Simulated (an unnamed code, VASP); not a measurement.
# CuO (Tenorite): VASP beside the unnamed code, part 2 of 2

One calculation is typed for both programs; each brings its own data sets. How far apart do they land? The cell is taken from a series of runs on this material, whose earlier steps may have relaxed, scaled, displaced or heated it; both programs get it as it stands.

VASP 6.6.1 and the unnamed code.

So far: The starting structure; the unnamed code: single point, PBE, DFT+U, pair 1.

## Step 3: VASP: single point, PBE, DFT+U, pair 1

Level of this step: PBE, DFT+U (Cu d 5.4 eV), spin-polarised from a ferromagnetic start; plane waves and PAW (Cu, O) (VASP).

The same cell, functional, mesh and smearing now go to VASP, with its own data sets.

Lines of VASP's logs that name or quote its potential files are left out.

Input file INCAR:

```
SYSTEM = CuO
PREC = Accurate
ENCUT = 520
EDIFF = 1E-06
NELM = 200
ISMEAR = -1
SIGMA = 0.05
LREAL = .FALSE.
ALGO = Normal
GGA = PE
NBANDS = 27
ISPIN = 2
MAGMOM = 0.63 0.63 0.32 0.32
LDAU = .TRUE.
LDAUTYPE = 2
LDAUL = 2 -1
LDAUU = 5.4 0
LDAUJ = 0 0
LDAUPRINT = 1
LASPH = .TRUE.
LMAXMIX = 4
LORBIT = 11
LWAVE = .FALSE.
LCHARG = .FALSE.
ISIF = 2
GGA_COMPAT = .FALSE.
KPAR = 2
```

Input file POSCAR:

```
CuO
1.0
    2.3446500000     -1.7134000000      0.0000000000
    2.3446500000      1.7134000000      0.0000000000
   -0.8605543550      0.0000000000      5.0594363930
Cu O
2 2
Direct
    0.0032000000      0.4968000000      1.0000000000
    0.4968000000      0.0032000000      0.5000000000
    0.5714000000      0.4056000000      0.2537000000
    0.4056000000      0.5714000000      0.7537000000
```

Input file KPOINTS:

```
Automatic mesh
0
Gamma
9 9 5
0 0 0
```

Potentials, in the order of the species: Cu and O (PBE family, release 64).

Run with:

```bash
mpirun -np 2 vasp_std
```

Numbers of over 12 decimals in the logs are rounded to 6 here.

Output:

```text
[banner, memory and clock lines left out]
running    2 mpi-ranks, on    1 nodes
 distrk:  each k-point on    1 cores,    2 groups
 distr:  one band on    1 cores,    1 groups

 POSCAR found type information on POSCAR CuO
 POSCAR found :  2 types and       4 ions
 LDA part: xc-table for (Slater+PW92), standard interpolation
 POSCAR, INCAR and KPOINTS ok, starting setup
 FFT: planning ... GRIDC
 FFT: planning ... GRID_SOFT
 FFT: planning ... GRID
 WAVECAR not read
 entering main loop
       N       E                     dE             d eps       ncg     rms          rms(c)
DAV:   1     0.305415595500E+03    0.30542E+03   -0.15951E+04 13389   0.201E+03
DAV:   2     0.206287946674E+02   -0.28479E+03   -0.25934E+03 12568   0.389E+02
DAV:   3    -0.182878244246E+02   -0.38917E+02   -0.36692E+02 13644   0.153E+02
DAV:   4    -0.195692668485E+02   -0.12814E+01   -0.12725E+01 15350   0.298E+01
DAV:   5    -0.195918511326E+02   -0.22584E-01   -0.22579E-01 14747   0.385E+00    0.150E+01
DAV:   6    -0.163976466027E+02    0.31942E+01   -0.18161E+01 17896   0.133E+02    0.687E+00
DAV:   7    -0.163305339063E+02    0.67113E-01   -0.44501E+00 17513   0.586E+01    0.280E+00
DAV:   8    -0.164445369586E+02   -0.11400E+00   -0.54511E-01 18986   0.111E+01    0.218E+00
DAV:   9    -0.164502669521E+02   -0.57300E-02   -0.20645E-01 19815   0.235E+01    0.156E+00
DAV:  10    -0.164641621295E+02   -0.13895E-01   -0.58222E-02 18223   0.413E+00    0.673E-01
DAV:  11    -0.164610872935E+02    0.30748E-02   -0.16405E-02 19994   0.521E+00    0.975E-02
DAV:  12    -0.164617695797E+02   -0.68229E-03   -0.50058E-03 17495   0.734E-01    0.895E-02
DAV:  13    -0.164617467192E+02    0.22860E-04   -0.23524E-04 19198   0.252E-01    0.524E-02
DAV:  14    -0.164617658953E+02   -0.19176E-04   -0.61929E-05 20143   0.268E-01    0.251E-02
DAV:  15    -0.164617793829E+02   -0.13488E-04   -0.30435E-05 19817   0.178E-01    0.625E-03
DAV:  16    -0.164617803982E+02   -0.10153E-05   -0.55099E-06 16720   0.245E-02    0.272E-03
DAV:  17    -0.164617805339E+02   -0.13568E-06   -0.18262E-07  7152   0.218E-02
   1 F= -.16461781E+02 E0= -.16461752E+02  d E =-.579152E-04  mag=     1.9998
```

OUTCAR, selected parts (step 3):

```text
ion  position               nearest neighbor table
   1  0.003  0.497  0.000-   4 1.91   3 1.93   4 1.98   3 2.02
   2  0.497  0.003  0.500-   3 1.91   4 1.93   3 1.98   4 2.02
   3  0.571  0.406  0.254-   2 1.91   1 1.93   2 1.98   1 2.02
   4  0.406  0.571  0.754-   1 1.91   2 1.93   1 1.98   2 2.02

  LATTYP: Found a base centered monoclinic cell.
 ALAT       =     4.6893000000
 B/A-ratio  =     0.7307700510
 C/A-ratio  =     1.0944277398
 COS(beta)  =    -0.1676807457

 Subroutine GETGRP returns: Found  2 space group operations
 (whereof  1 operations were pure point group operations)

The static configuration has the point symmetry C_1 .
 The point group associated with its full space group is C_1h.

 Found    115 irreducible k-points:

   k-points           NKPTS =    115   k-points in BZ     NKDIM =    115   number of bands    NBANDS=     27

   dimension x,y,z NGX =    24 NGY =   24 NGZ =   40
   dimension x,y,z NGXF=    48 NGYF=   48 NGZF=   80

   ENCUT  =  520.0 eV  38.22 Ry    6.18 a.u.   5.40  5.40  9.54*2*pi/ulx,y,z

   NELECT =      34.0000    total number of electrons

 k-points in reciprocal lattice and weights: Automatic mesh
   0.00000000  0.00000000  0.00000000       0.002
   0.11111111 -0.00000000  0.00000000       0.010
   0.22222222  0.00000000 -0.00000000       0.010
   0.33333333 -0.00000000  0.00000000       0.010
   0.44444444  0.00000000 -0.00000000       0.010
   0.11111111  0.11111111  0.00000000       0.005
   0.22222222  0.11111111 -0.00000000       0.010
   0.33333333  0.11111111  0.00000000       0.010
   0.44444444  0.11111111 -0.00000000       0.010
[...]
-0.0013 -0.0083 -0.0011 -0.0115  0.9805

spin component  2

  0.9555 -0.0404 -0.0093 -0.0500  0.0174
 -0.0404  0.7842 -0.0031 -0.2634  0.0885
 -0.0093 -0.0031  0.9739 -0.0045  0.0002
 -0.0500 -0.2634 -0.0045  0.5991  0.1250
  0.0174  0.0885  0.0002  0.1250  0.9287

 occupancies and eigenvectors

  o =  0.3628  v =  0.0000  0.0000  0.0000  0.0000  0.0000  0.1116  0.5546  0.0103  0.7815 -0.2629      0.0000  0.0000  0.0000  0.0000  0.0000  0.0000  0.0000  0.0000  0.0000  0.0000
  o =  0.9573  v =  0.0000  0.0000  0.0000  0.0000  0.0000 -0.8508 -0.1575 -0.4471  0.2126 -0.0790      0.0000  0.0000  0.0000  0.0000  0.0000  0.0000  0.0000  0.0000  0.0000  0.0000
  o =  0.9648  v =  0.8604  0.1443  0.4502 -0.1858  0.0406  0.0000  0.0000  0.0000  0.0000  0.0000      0.0000  0.0000  0.0000  0.0000  0.0000  0.0000  0.0000  0.0000  0.0000  0.0000
  o =  0.9705  v =  0.0000  0.0000  0.0000  0.0000  0.0000 -0.0466 -0.1966  0.2118  0.4306  0.8538      0.0000  0.0000  0.0000  0.0000  0.0000  0.0000  0.0000  0.0000  0.0000  0.0000
  o =  0.9715  v =  0.0000  0.0000  0.0000  0.0000  0.0000  0.1370 -0.7666  0.2643  0.3780 -0.4252      0.0000  0.0000  0.0000  0.0000  0.0000  0.0000  0.0000  0.0000  0.0000  0.0000
  o =  0.9755  v = -0.0319  0.6123 -0.3380 -0.5815 -0.4143  0.0000  0.0000  0.0000  0.0000  0.0000      0.0000  0.0000  0.0000  0.0000  0.0000  0.0000  0.0000  0.0000  0.0000  0.0000
  o =  0.9766  v =  0.1190 -0.5012  0.0331  0.0555 -0.8547  0.0000  0.0000  0.0000  0.0000  0.0000      0.0000  0.0000  0.0000  0.0000  0.0000  0.0000  0.0000  0.0000  0.0000  0.0000
  o =  0.9793  v =  0.0000  0.0000  0.0000  0.0000  0.0000  0.4927 -0.2030 -0.8278  0.1257  0.1221      0.0000  0.0000  0.0000  0.0000  0.0000  0.0000  0.0000  0.0000  0.0000  0.0000
  o =  0.9818  v = -0.4875  0.1883  0.8258 -0.1442 -0.1557  0.0000  0.0000  0.0000  0.0000  0.0000      0.0000  0.0000  0.0000  0.0000  0.0000  0.0000  0.0000  0.0000  0.0000  0.0000
  o =  1.0317  v =  0.0829  0.5636  0.0055  0.7768 -0.2683  0.0000  0.0000  0.0000  0.0000  0.0000      0.0000  0.0000  0.0000  0.0000  0.0000  0.0000  0.0000  0.0000  0.0000  0.0000

 average (electrostatic) potential at core
       1 -65.7311       2 -65.7311       3 -69.8009       4 -69.8009

 E-fermi :   5.4481

 spin component 1
 k-point     1 :       0.0000    0.0000    0.0000
  band No.  band energies     occupation
    ...
     14       2.7424      1.00000
     15       2.7603      1.00000
     16       3.1579      1.00000
     17       4.6091      1.00000
     18       5.0967      0.99911
     19       6.9843      0.00000
     20      11.7620      0.00000
     21      13.5732      0.00000
     22      19.0435      0.00000
     23      20.7245      0.00000
    ...

 k-point     2 :       0.1111   -0.0000    0.0000
  band No.  band energies     occupation
    ...
     14       2.3217      1.00000
     15       2.8363      1.00000
     16       3.1739      1.00000
     17       4.3986      1.00000
     18       4.9714      0.99993
     19       7.5749      0.00000
     20      12.2764      0.00000
     21      13.2937      0.00000
     22      17.9216      0.00000
     23      20.5531      0.00000
    ...

 k-point     3 :       0.2222    0.0000   -0.0000
  band No.  band energies     occupation
    ...
     14       1.7521      1.00000
     15       2.9139      1.00000
     16       3.0309      1.00000
     17       4.1400      1.00000
     18       4.8043      1.00000
     19       8.8098      0.00000
     20      12.4952      0.00000
     21      13.4997      0.00000
     22      16.0896      0.00000
     23      19.2496      0.00000
    ...

 k-point     4 :       0.3333   -0.0000    0.0000
  band No.  band energies     occupation
    ...
     14       1.8713      1.00000
     15       2.4547      1.00000
     16       3.1875      1.00000
     17       4.1756      1.00000
     18       4.6498      1.00000
     19      10.1306      0.00000
     20      11.5001      0.00000
     21      14.3772      0.00000
     22      14.9219      0.00000
     23      18.1213      0.00000
    ...

 k-point     5 :       0.4444    0.0000   -0.0000
  band No.  band energies     occupation
    ...
     14       1.9698      1.00000
     15       2.3427      1.00000
     16       3.2761      1.00000
     17       4.1954      1.00000
     18       4.5290      1.00000
     19      10.6030      0.00000
     20      11.5780      0.00000
     21      12.9571      0.00000
     22      16.1973      0.00000
     23      17.2385      0.00000
    ...

 k-point     6 :       0.1111    0.1111    0.0000
  band No.  band energies     occupation
    ...
     14       2.1850      1.00000
     15       2.8951      1.00000
     16       3.2386      1.00000
     17       4.5169      1.00000
     18       4.6408      1.00000
     19       7.7955      0.00000
     20      12.4337      0.00000
     21      13.2605      0.00000
     22      18.0966      0.00000
     23      20.6815      0.00000
    ...

  Total        0.8473299      0.9714600      1.0763501      0.0000000      0.0000000     -0.0333888
  in kB       33.3959786     38.2883439     42.4223982      0.0000000      0.0000000     -1.3159597
  external PRESSURE =      38.0355735 kB  Pullay stress =       0.0000000 kB

  energy-cutoff  :      520.00
  volume of cell :       40.65
      direct lattice vectors                 reciprocal lattice vectors
     2.344650000 -1.713400000  0.000000000     0.213251445 -0.291817439  0.036271720
     2.344650000  1.713400000  0.000000000     0.213251445  0.291817439  0.036271720
    -0.860554355  0.000000000  5.059436393     0.000000000  0.000000000  0.197650474

 POSITION                                       TOTAL-FORCE (eV/Angst)
 -----------------------------------------------------------------------------------
      1.17233      0.84573      0.00000        -0.678170      0.296419      0.287182
      0.74205     -0.84573      2.52972        -0.678170     -0.296419      0.287182
      2.07240     -0.28408      1.28358         0.678170      0.067897     -0.287182
      1.64212      0.28408      3.81330         0.678170     -0.067897     -0.287182
 -----------------------------------------------------------------------------------
    total drift:                               -0.000234      0.000000     -0.000504

  FREE ENERGIE OF THE ION-ELECTRON SYSTEM (eV)
  ---------------------------------------------------
  free  energy   TOTEN  =       -16.4617805339 eV

  energy  without entropy=      -16.4617226187  energy(sigma->0) =      -16.46175158

 total charge
# of ion       s       p       d       tot
------------------------------------------
    1        0.377   0.391   9.150   9.919
    2        0.377   0.391   9.150   9.919
    3        1.556   3.447   0.000   5.003
    4        1.556   3.447   0.000   5.003
--------------------------------------------------
tot          3.865   7.677  18.301  29.843

 magnetization (x)
# of ion       s       p       d       tot
------------------------------------------
    1       -0.003   0.004   0.689   0.690
    2       -0.003   0.004   0.689   0.690
    3        0.019   0.255   0.000   0.274
    4        0.019   0.255   0.000   0.274
--------------------------------------------------
tot          0.032   0.518   1.378   1.928

[... 6 further parts left out ...]
```

The magnetic state follows from one typed start and may not be the lowest.

## Step 4: Differences

Known differences besides the potentials themselves: VASP starts from the moments at which the unnamed code ended; U acts on the PAW sphere in VASP and on atomic orbitals in the unnamed code, so only states and trends compare; the data sets hold 50 valence electrons in the unnamed code (on its default PAW (the set named soft_2) files) and 34 in VASP; the cutoff is 420 eV in the unnamed code and 520 eV in VASP; site moments are counted in spheres of each program's own size. Total energies have different zeros and are not compared.

Both answers:

| quantity | unnamed code | VASP | difference |
| --- | --- | --- | --- |
| total moment (μB) | 1.97 | 2.00 | -0.03 |
| moment on Cu1 (μB) | 0.63 | 0.69 | -0.06 |
| moment on Cu2 (μB) | 0.63 | 0.69 | -0.06 |
| moment on O3 (μB) | 0.32 | 0.27 | +0.04 |
| moment on O4 (μB) | 0.32 | 0.27 | +0.04 |

## Step 5: unnamed code: single point, PBE, DFT+U, pair 2

With cell and atoms fixed, the geometry can't cause a difference; cores, projectors, grids and the points listed under the comparison can.

The cell is taken from a series of runs on this material, whose earlier steps may have relaxed, scaled, displaced or heated it; both programs get it as it stands.

Input file input.yaml:

```yaml
crystal:
  lattice:
    - [2.34465, -1.7134, 0.0]
    - [2.34465, 1.7134, 0.0]
    - [-0.860554355, 0.0, 5.059436393]
  atoms:
    - { symbol: Cu, position: [0.0032, 0.4968, 0.0], spin: 1.0 }
    - { symbol: Cu, position: [0.4968, 0.0032, 0.5], spin: 1.0 }
    - { symbol: O, position: [0.5714, 0.4056, 0.2537] }
    - { symbol: O, position: [0.4056, 0.5714, 0.7537] }
magnetization:
  spin_polarized: true
kpoints:
  mp_grid: { grid: [13, 13, 7] }
hamiltonian:
  xc: pbe
  hubbard:
    sites: [{ species: Cu, l: d, u_eff: 8.58 }]
    projectors: ortho-atomic
scf:
  occupations: { method: fermi_dirac, width: 0.06 }
output:
  eigenvalues: true
```

Run with:

```bash
dft run input.yaml --threads 4 --pin off --max-ram 8192MiB --backend cpu --events-out ev --progress --plain --runs-dir out
```

Output:

```text
[...]
Crystal: 4 atoms, lattice volume = 40.651 Å³
Basis set: ecut = 420 eV, 789 PW (Γ)
Bands: 32, of which v1, the nominal top of the filled ones, is band 25 counted from 1 (24 counted from 0)
Symmetry: 2 space group operations
[...]
k-points: 322 of 1183 (time reversal used)
[...]
Starting moments: Σ|m| = 2 μB on 2 of 4 sites
[...]
k-point 1 ↑: bands = [... 21 lower, 9.2698, 9.3194, 9.3988, 11.0078, 11.4639, 13.7738, 17.8072, 20.6969, ... 3 higher]
  k-point 2 ↑: bands = [... 21 lower, 8.6116, 9.4951, 9.5652, 10.9240, 11.2666, 14.5412, 17.0870, 21.7676, ... 3 higher]
  k-point 321 ↓: bands = [... 21 lower, 8.3174, 9.3948, 9.6333, 12.8186, 13.2682, 17.1023, 17.8730, 21.0489, ... 3 higher]
Occupation matrices written to <dir>
[key lines of the parts left out:]
SCF converged after 27 iterations
Magnetization: 1.9996 μB (25.9998 up, 24.0002 down)
Free energy (F): -14379.292555 eV
Fermi energy:    11.886021 eV
```

Elapsed: 47 s, on 4 threads of Arm Neoverse V2, shared host; peak memory 0.93 GiB.

## Step 6: VASP: single point, PBE, DFT+U, pair 2

The same cell, functional, mesh and smearing now go to VASP, with its own data sets.

INCAR: that of step 3 with these lines changed.

```diff
@@ -6,3 +6,3 @@
 ISMEAR = -1
-SIGMA = 0.05
+SIGMA = 0.06
 LREAL = .FALSE.
@@ -12,3 +12,3 @@
 ISPIN = 2
-MAGMOM = 0.63 0.63 0.32 0.32
+MAGMOM = 0.67 0.67 0.29 0.29
 LDAU = .TRUE.
@@ -16,3 +16,3 @@
 LDAUL = 2 -1
-LDAUU = 5.4 0
+LDAUU = 8.58 0
 LDAUJ = 0 0
```

POSCAR is that of step 3.

Input file KPOINTS:

```
Automatic mesh
0
Gamma
13 13 7
0 0 0
```

Run with:

```bash
mpirun -np 2 vasp_std
```

Output:

```text
[... set-up lines as in an earlier step ...]
 entering main loop
       N       E                     dE             d eps       ncg     rms          rms(c)
DAV:   1     0.310602986648E+03    0.31060E+03   -0.16057E+04 37313   0.204E+03
DAV:   2     0.254466480202E+02   -0.28516E+03   -0.26018E+03 35116   0.396E+02
DAV:   3    -0.154239722546E+02   -0.40871E+02   -0.38686E+02 37612   0.157E+02
DAV:   4    -0.167513563039E+02   -0.13274E+01   -0.13183E+01 42445   0.305E+01
[...]
DAV:  17    -0.152999243946E+02   -0.77563E-05   -0.57552E-06 43961   0.111E-01    0.448E-03
DAV:  18    -0.152999260434E+02   -0.16489E-05   -0.24348E-06 31825   0.606E-02    0.235E-03
DAV:  19    -0.152999267324E+02   -0.68899E-06   -0.32641E-06 25616   0.212E-02
   1 F= -.15299927E+02 E0= -.15299927E+02  d E =-.308016E-07  mag=     2.0000
```

From OUTCAR (step 6):

```text
  Total        0.3842711      0.2544546      0.5276396      0.0000000      0.0000000      0.0217802
  in kB       15.1453524     10.0288683     20.7959653      0.0000000      0.0000000      0.8584255
  external PRESSURE =      15.3233953 kB  Pullay stress =       0.0000000 kB

 POSITION                                       TOTAL-FORCE (eV/Angst)
 -----------------------------------------------------------------------------------
      1.17233      0.84573      0.00000        -0.639981      0.284039      0.270982
      0.74205     -0.84573      2.52972        -0.639981     -0.284039      0.270982
      2.07240     -0.28408      1.28358         0.639981     -0.016574     -0.270982
      1.64212      0.28408      3.81330         0.639981      0.016574     -0.270982
 -----------------------------------------------------------------------------------
    total drift:                                0.000207      0.000000     -0.000636

  FREE ENERGIE OF THE ION-ELECTRON SYSTEM (eV)
  ---------------------------------------------------
  free  energy   TOTEN  =       -15.2999267324 eV

  energy  without entropy=      -15.2999267016  energy(sigma->0) =      -15.29992672

 magnetization (x)
# of ion       s       p       d       tot
------------------------------------------
    1       -0.001   0.004   0.764   0.768
    2       -0.001   0.004   0.764   0.768
    3        0.015   0.193   0.000   0.209
    4        0.015   0.193   0.000   0.209
--------------------------------------------------
tot          0.029   0.395   1.528   1.953

[... 1 part as in an earlier step ...]

[... 2 further parts left out ...]
[key lines of the parts left out:]
E-fermi :   5.6920
```

The run ends at a pressure of 1.53 GPa, with forces up to 0.75 eV/Å.

## Step 7: Side by side

What differs besides the data sets and the points named for the pairs above, as far as they apply: the data sets hold 50 valence electrons in the unnamed code (on its default PAW (the set named soft_2) files) and 34 in VASP. Total energies have different zeros and are not compared.

The two programs side by side:

| quantity | unnamed code | VASP | difference |
| --- | --- | --- | --- |
| total moment (μB) | 2.00 | 2.00 | 0.00 |
| moment on Cu1 (μB) | 0.67 | 0.77 | -0.10 |
| moment on Cu2 (μB) | 0.67 | 0.77 | -0.10 |
| moment on O3 (μB) | 0.29 | 0.21 | +0.08 |
| moment on O4 (μB) | 0.29 | 0.21 | +0.08 |

## Step 8: Results

```json
{
 "difference in total moment (single point, PBE, DFT+U, pair 1)": "-0.031 μB",
 "difference in total moment (single point, PBE, DFT+U, pair 2)": "-4.1e-4 μB"
}
```

What this shows: The difference in total moment is -0.031 μB (single point, PBE, DFT+U, pair 1). The data sets hold unlike numbers of valence electrons (50 in the unnamed code and 34 in VASP), so part of the differences may come from the potentials. Pairs 1 and 2 hold one cell, so they aren't independent. How closely two codes agree says nothing of how well the functional describes the real material.

[Lines on the potential files, build, host, timing and source positions are cut from VASP's logs without a mark.]

[Logs are printed without paths, hosts, clocks, repeated set-up lines and the standing remarks that a program may print on its own settings, such as how far it seeks lower states.]

[Hosts, paths, dates, database ids (printed as entryN), source tags and the programs' standing remarks are cut or masked in the printed files.]

[VASP runs that did not converge can be left out without a line of their own.]
